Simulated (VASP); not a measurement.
# CaC2 (R-3m) in VASP: a series of runs

Runs on CaC2. Level: r2SCAN. Tasks: single point.

Everything below comes from runs of VASP 6.6.1. Logs are shortened: lines on timing, memory, paths and dates and some standing lists are left out, and cuts for length are marked.

### 1 The cell of the first run

It takes space group R-3m (No. 166, trigonal). The conventional cell has a = 3.846 Å, b = 3.846 Å, c = 11.959 Å, α = 90.00°, β = 90.00°, γ = 120.00°. Within 3.5 Å of Ca (site symmetry -3m) lie 12 C at 2.61 to 3.43 Å. C (site symmetry 3m) has 1 C at 1.25 Å within 1.7 Å.

### 2 Single point, r2SCAN (uniaxial strain along c: +1.5 %, then relaxed in part)

The input, POSCAR:

```
CaC2
1.0
    3.8462059498      0.0000000000      0.0000000000
   -1.9231029749      3.3309120607      0.0000000000
    0.0000000000      0.0000000000     11.9586268852
Ca C
3 6
Direct
    0.0000000000      0.0000000000      0.0000000000
    0.6666666667      0.3333333333      0.3333333333
    0.3333333333      0.6666666667      0.6666666667
    0.6666666708      0.3333333292      0.8854287549
    0.6666666625      0.3333333375      0.7812379118
    0.3333333375      0.6666666625      0.2187620882
    0.3333333292      0.6666666708      0.1145712451
    0.0000000041     -0.0000000041      0.5520954216
   -0.0000000041      0.0000000041      0.4479045784
```

The input, INCAR.step1:

```
SYSTEM = CaC2
PREC = Accurate ; ENCUT = 660
ISMEAR = 0 ; SIGMA = 0.02
LREAL = .False. ; LASPH = .True.
NELM = 120 ; NBANDS = 37
GGA = PE ; ALGO = Normal
EDIFF = 1E-5 ; LWAVE = .True.
LCHARG = .False. ; GGA_COMPAT = .False.
```

The input, INCAR.step2:

```
SYSTEM = CaC2
PREC = Accurate ; ENCUT = 660
EDIFF = 1E-6 ; ISMEAR = 0
SIGMA = 0.02 ; LREAL = .False.
LASPH = .True. ; NELM = 120
ALGO = Normal ; ISIF = 2
LWAVE = .False. ; LCHARG = .True.
METAGGA = R2SCAN ; LMIXTAU = .True.
LELF = .True. ; LVHAR = .True.
NBANDS = 37 ; ISTART = 1
GGA_COMPAT = .False.
```

The input, KPOINTS:

```
Automatic mesh
0
Gamma
  9 9 2
  0 0 0
```

Potentials or basis: VASP PAW PBE potentials, release 64 (Ca_sv, C).

Started as:

```bash
$ cat potpaw_PBE.64/Ca_sv/POTCAR potpaw_PBE.64/C/POTCAR > POTCAR
$ cp INCAR.step1 INCAR
$ mpirun -np 1 vasp_std > vasp.out
$ cp INCAR.step2 INCAR
$ mpirun -np 1 vasp_std > vasp.out
```

OUTCAR:

```text
SYSTEM = CaC2
   PREC = Accurate
   ENCUT = 660
   EDIFF = 1E-6
   ISMEAR = 0
   LREAL = .False.
   LASPH = .True.
   NELM = 120
   ISIF = 2
   METAGGA = R2SCAN
   ISTART = 1

 ion  position               nearest neighbor table
   1  0.000  0.000  0.000-   4 2.61   7 2.61   7 2.61   4 2.61   4 2.61   7 2.61
   2  0.667  0.333  0.333-   6 2.61   9 2.61   6 2.61   9 2.61   6 2.61   9 2.61
   3  0.333  0.667  0.667-   5 2.61   8 2.61   5 2.61   8 2.61   5 2.61   8 2.61
   4  0.667  0.333  0.885-   5 1.25   1 2.61   1 2.61   1 2.61
   5  0.667  0.333  0.781-   4 1.25   3 2.61   3 2.61   3 2.61
   6  0.333  0.667  0.219-   7 1.25   2 2.61   2 2.61   2 2.61
   7  0.333  0.667  0.115-   6 1.25   1 2.61   1 2.61   1 2.61
   8  0.000  1.000  0.552-   9 1.25   3 2.61   3 2.61   3 2.61
   9  1.000  0.000  0.448-   8 1.25   2 2.61   2 2.61   2 2.61

  LATTYP: Found a hexagonal cell.
 ALAT       =     3.8462059498
 C/A-ratio  =     3.1092008700

  Lattice vectors:

 A1 = (   3.8462059498,   0.0000000000,   0.0000000000)
 A2 = (  -1.9231029749,   3.3309120607,   0.0000000000)
 A3 = (   0.0000000000,   0.0000000000,  11.9586268852)

Analysis of symmetry for initial positions (statically):
=====================================================================
 Subroutine PRICEL returns following result:

  LATTYP: Found a trigonal (rhomboedric) cell.
 ALAT       =     4.5629992278
 COS(alpha) =     0.6447498382

  Lattice vectors:

 A1 = (   0.0000000002,  -2.2206080406,   3.9862089613)
 A2 = (   1.9231029745,   1.1103040205,   3.9862089625)
 A3 = (  -1.9231029747,   1.1103040201,   3.9862089613)

   3 primitive cells build up your supercell.

 Routine SETGRP: Setting up the symmetry group for a
 hexagonal supercell.

 Subroutine GETGRP returns: Found 12 space group operations
 (whereof 12 operations were pure point group operations)
 out of a pool of 24 trial point group operations.

The static configuration has the point symmetry D_3d.

Analysis of symmetry for dynamics (positions and initial velocities):
=====================================================================
 Subroutine PRICEL returns following result:

  LATTYP: Found a trigonal (rhomboedric) cell.
 ALAT       =     4.5629992278
 COS(alpha) =     0.6447498382

  Lattice vectors:

 A1 = (   0.0000000002,  -2.2206080406,   3.9862089613)
 A2 = (   1.9231029745,   1.1103040205,   3.9862089625)
 A3 = (  -1.9231029747,   1.1103040201,   3.9862089613)

   3 primitive cells build up your supercell.

 Routine SETGRP: Setting up the symmetry group for a
 hexagonal supercell.

 Subroutine GETGRP returns: Found 12 space group operations
 (whereof 12 operations were pure point group operations)
 out of a pool of 24 trial point group operations.

The dynamic configuration has the point symmetry D_3d.

 Subroutine INISYM returns: Found 12 space group operations
 (whereof 12 operations are pure point group operations),
 and found     3 'primitive' translations

----------------------------------------------------------------------------------------

                                     Primitive cell

  volume of cell :      51.0688

  direct lattice vectors                    reciprocal lattice vectors
     0.000000000 -2.220608041  3.986208961    -0.000000000 -0.300218073  0.083621641
     1.923102975  1.110304020  3.986208963     0.259996478  0.150109036  0.083621641
    -1.923102975  1.110304020  3.986208961    -0.259996478  0.150109036  0.083621641

  length of vectors
     4.562999228  4.562999229  4.562999228     0.311646386  0.311646386  0.311646386

  position of ions in fractional coordinates (direct lattice)
     0.000000000  0.000000000  0.000000000
     0.552095426  0.552095426  0.552095413
     0.447904574  0.447904574  0.447904586

  ion indices of the primitive-cell ions
   primitive index   ion index
                 1           1
                 2           8
                 3           9

----------------------------------------------------------------------------------------

 KPOINTS: Automatic mesh

Automatic generation of k-mesh.
 Grid dimensions read from file:
 generate k-points for:    9    9    2

 Generating k-lattice:

  Cartesian coordinates                     Fractional coordinates (reciprocal lattice)
     0.028888498  0.016678782  0.000000000     0.111111111  0.000000000  0.000000000
     0.000000000  0.033357564  0.000000000     0.000000000  0.111111111  0.000000000
     0.000000000  0.000000000  0.041810820     0.000000000  0.000000000  0.500000000

  Length of vectors
     0.033357564  0.033357564  0.041810820

  Shift w.r.t. Gamma in fractional coordinates (k-lattice)
     0.000000000  0.000000000  0.000000000

 Subroutine IBZKPT returns following result:
 ===========================================

 Found     24 irreducible k-points:

 Following reciprocal coordinates:
            Coordinates               Weight
  0.000000  0.000000  0.000000      1.000000
  0.111111 -0.000000  0.000000      6.000000
  0.222222  0.000000  0.000000      6.000000
  0.333333  0.000000  0.000000      6.000000
  0.444444  0.000000  0.000000      6.000000
  0.111111  0.111111  0.000000      6.000000
[... 16 lines left out ...]
  0.333333  0.222222  0.500000     12.000000
  0.333333  0.333333  0.500000      2.000000
   k-points           NKPTS =     24   k-points in BZ     NKDIM =     24   number of bands    NBANDS=     37
   number of dos      NEDOS =    301   number of ions     NIONS =      9
   total plane-waves  NPLWV = 102400
   dimension x,y,z NGX =    32 NGY =   32 NGZ =  100
   dimension x,y,z NGXF=    64 NGYF=   64 NGZF=  200
   ions per type =               3   6
   NGX,Y,Z   is equivalent  to a cutoff of  13.83, 13.83, 13.90 a.u.
   NGXF,Y,Z  is equivalent  to a cutoff of  27.66, 27.66, 27.80 a.u.
 SYSTEM =  CaC2
   PREC   = accura    normal or accurate (medium, high low for compatibility)
   ISTART =      1    job   : 0-new  1-cont  2-samecut
   ICHARG =      0    charge: 1-file 2-atom 10-const
   ISPIN  =      1    spin polarized calculation?
   LNONCOLLINEAR =      F non collinear calculations
   LSORBIT =      F    spin-orbit coupling
   LASPH  =      T    aspherical Exc in radial PAW
   ENCUT  =  660.0 eV  48.51 Ry    6.96 a.u.   8.06  8.06 25.05*2*pi/ulx,y,z
   NELM   =    120;   NELMIN=  2; NELMDL=  0     # of ELM steps
   EDIFF  = 0.1E-05   stopping-criterion for ELM
   LREAL  =      F    real-space projection
   EDIFFG = 0.1E-04   stopping-criterion for IOM
   NSW    =      0    number of steps for IOM
   IBRION =     -1    ionic relax: 0-MD 1-quasi-New 2-CG
   NFREE  =      0    steps in history (QN), initial steepest desc. (CG)
   ISIF   =      2    stress and relaxation
   ISYM   =      2    0-nonsym 1-usesym 2-fastsym
   POTIM  = 0.5000    time-step for ionic-motion
   TEBEG  =    0.0;   TEEND  =   0.0 temperature during run
   PSTRESS=    0.0 pullay stress
   NELECT =      54.0000    total number of electrons
   NUPDOWN=      -1.0000    fix difference up-down
   EMIN   =  10.00;   EMAX   =-10.00  energy-range for DOS
   EFERMI =   0.00;   METHOD = LEGACY
   ISMEAR =     0;   SIGMA  =   0.02  broadening in eV -4-tet -1-fermi 0-gaus
   EFERMI_NEDOS =   21; number of points for ismear=-14 and -15
   IALGO  =     38    algorithm
   IMIX   =      4    mixing-type and parameters
     AMIX     =   0.40;   BMIX     =  1.00
     AMIX_MAG =   1.60;   BMIX_MAG =  1.00
  volume/ion in A,a.u.               =      17.02       114.88
  Fermi-wavevector in a.u.,A,eV,Ry     =   1.156415  2.185308 18.195014  1.337296
  Thomas-Fermi vector in A             =   2.293035
   LORBIT       =      0    0 simple, 1 ext, 2 COOP (PROOUT), +10 PAW based schemes
   METAGGA = R2SCAN    functional components
   LHFCALC =     F    Hartree Fock is set to
   AEXX    =    0.0000 exact exchange contribution
   IVDW    =     0    specifies the selected vdW correction
   LEPSILON=     F    determine dielectric tensor
   LRPA    =     F    only Hartree local field effects (RPA)
 non-spin polarized calculation
 Gauss-broadening in eV      SIGMA  =   0.02
  energy-cutoff  :      660.00
  volume of cell :      153.21
 maximum number of plane-waves:      5922
   NGX = 17   NGY = 17   NGZ = 51

 number of electron      54.0000002 magnetization

 Free energy of the ion-electron system (eV)
  ---------------------------------------------------
  ext. energy  EPLUGINS =         0.00000000
  ---------------------------------------------------
  free energy    TOTEN  =       -81.56133506 eV

  energy without entropy =      -81.56133506  energy(sigma->0) =      -81.56133506

 E-fermi :   0.9239     XC(G=0):  -9.5707

 val. band max:        0.7270195285   @ k =   0.0000   0.0000   0.5000
 cond. band min:       3.9266542701   @ k =   0.4444   0.0000   0.0000
 fundamental gap:      3.1996347416
 Fermi energy:         0.9239269617

 k-point     1 :       0.0000    0.0000    0.0000
  band No.  band energies     occupation
      1     -39.7918      2.00000
      2     -39.7905      2.00000
      3     -39.7905      2.00000
      4     -20.0231      2.00000
      5     -20.0231      2.00000
      6     -19.9767      2.00000
[... 29 lines left out ...]
     36       6.3573      0.00000
     37       7.0517      0.00000

 k-point     2 :       0.1111   -0.0000    0.0000
  band No.  band energies     occupation
      1     -39.7902      2.00000
      2     -39.7890      2.00000
      3     -39.7890      2.00000
      4     -20.0174      2.00000
      5     -20.0173      2.00000
      6     -19.9740      2.00000
[... 29 lines left out ...]
     36       6.5555      0.00000
     37       7.0456      0.00000
[... 838 lines left out ...]
     36       7.3290      0.00000
     37       7.6975      0.00000

 k-point    24 :       0.3333    0.3333    0.5000
  band No.  band energies     occupation
      1     -39.7761      2.00000
      2     -39.7761      2.00000
      3     -39.7761      2.00000
      4     -19.9703      2.00000
      5     -19.9703      2.00000
      6     -19.9703      2.00000
[... 29 lines left out ...]
     36       7.4077      0.00000
     37       7.8861      0.00000

------------------------ aborting loop because EDIFF is reached ----------------------------------------

  FORCE on cell =-STRESS in cart. coord.  units (eV):
  Direction    XX          YY          ZZ          XY          YZ          ZX
  --------------------------------------------------------------------------------------
  -------------------------------------------------------------------------------------
  Total        0.1635023      0.1635023     -0.6206527     -0.0000000      0.0000000     -0.0000000
  in kB        1.7098473      1.7098473     -6.4905606     -0.0000000      0.0000000     -0.0000000
  external PRESSURE =      -1.0236220 kB  Pullay stress =       0.0000000 kB

 VOLUME and BASIS-vectors are now :
 -----------------------------------------------------------------------------
  energy-cutoff  :      660.00
  volume of cell :      153.21
      direct lattice vectors                 reciprocal lattice vectors
     3.846205950  0.000000000  0.000000000     0.259996478  0.150109036  0.000000000
    -1.923102975  3.330912061  0.000000000     0.000000000  0.300218073  0.000000000
     0.000000000  0.000000000 11.958626885     0.000000000  0.000000000  0.083621641

 POSITION                                       TOTAL-FORCE (eV/Angst)
 -----------------------------------------------------------------------------------
      0.00000      0.00000      0.00000        -0.000000      0.000000     -0.000000
      1.92310      1.11030      3.98621        -0.000000      0.000000     -0.000000
     -0.00000      2.22061      7.97242        -0.000000      0.000000     -0.000000
      1.92310      1.11030     10.58851         0.000000      0.000000      0.150667
      1.92310      1.11030      9.34253        -0.000000      0.000000     -0.150667
      0.00000      2.22061      2.61609         0.000000     -0.000000      0.150667
     -0.00000      2.22061      1.37011        -0.000000     -0.000000     -0.150667
     -1.92310      3.33091      6.60230         0.000000     -0.000000      0.150667
      3.84621      0.00000      5.35632        -0.000000      0.000000     -0.150667
 -----------------------------------------------------------------------------------
    total drift:                               -0.000000      0.000000     -0.000000

  FREE ENERGIE OF THE ION-ELECTRON SYSTEM (eV)
  ---------------------------------------------------
  free  energy   TOTEN  =       -81.5613350555 eV

  energy  without entropy=      -81.5613350555  energy(sigma->0) =      -81.56133506
```

Wall time 25 min (1 thread of Oxide Virtual Turin-like, shared host); peak memory 0.4 GiB.

Results:

```
Free energy            : -81.5613 eV
Pressure               : -0.1 GPa
Largest force          : 0.151 eV/Å
Band gap on the k mesh : 3.20 eV
```

Forces in eV/Å, atoms in the order of the input:
```
Ca   0.000  0.000  0.000
Ca   0.000  0.000  0.000
Ca   0.000  0.000  0.000
C    0.000  0.000  0.151
C    0.000  0.000 -0.151
C    0.000  0.000  0.151
C    0.000  0.000 -0.151
C    0.000  0.000  0.151
C    0.000  0.000 -0.151
```

Stress tensor (GPa, compression positive):
```
 0.17  0.00  0.00
 0.00  0.17  0.00
 0.00  0.00 -0.65
```

Levels at points of the mesh, in eV from the valence-band top:
```csv
k point,band 24,band 25,band 26,band 27,band 28,band 29,band 30,band 31
"(0.00, 0.00, 0.00)",-0.63,-0.63,-0.46,-0.46,3.71,3.71,5.00,5.60
"(0.00, 0.00, 0.50)",-0.83,-0.83,-0.83,0.00,4.27,4.27,4.27,4.27
```

Caveat: the cell differs from its parent crystal (uniaxial strain along c: +1.5 %, then relaxed in part); the PAW data sets were made with another functional, which shifts forces and pressure a little.

[end of part 1 of 2]
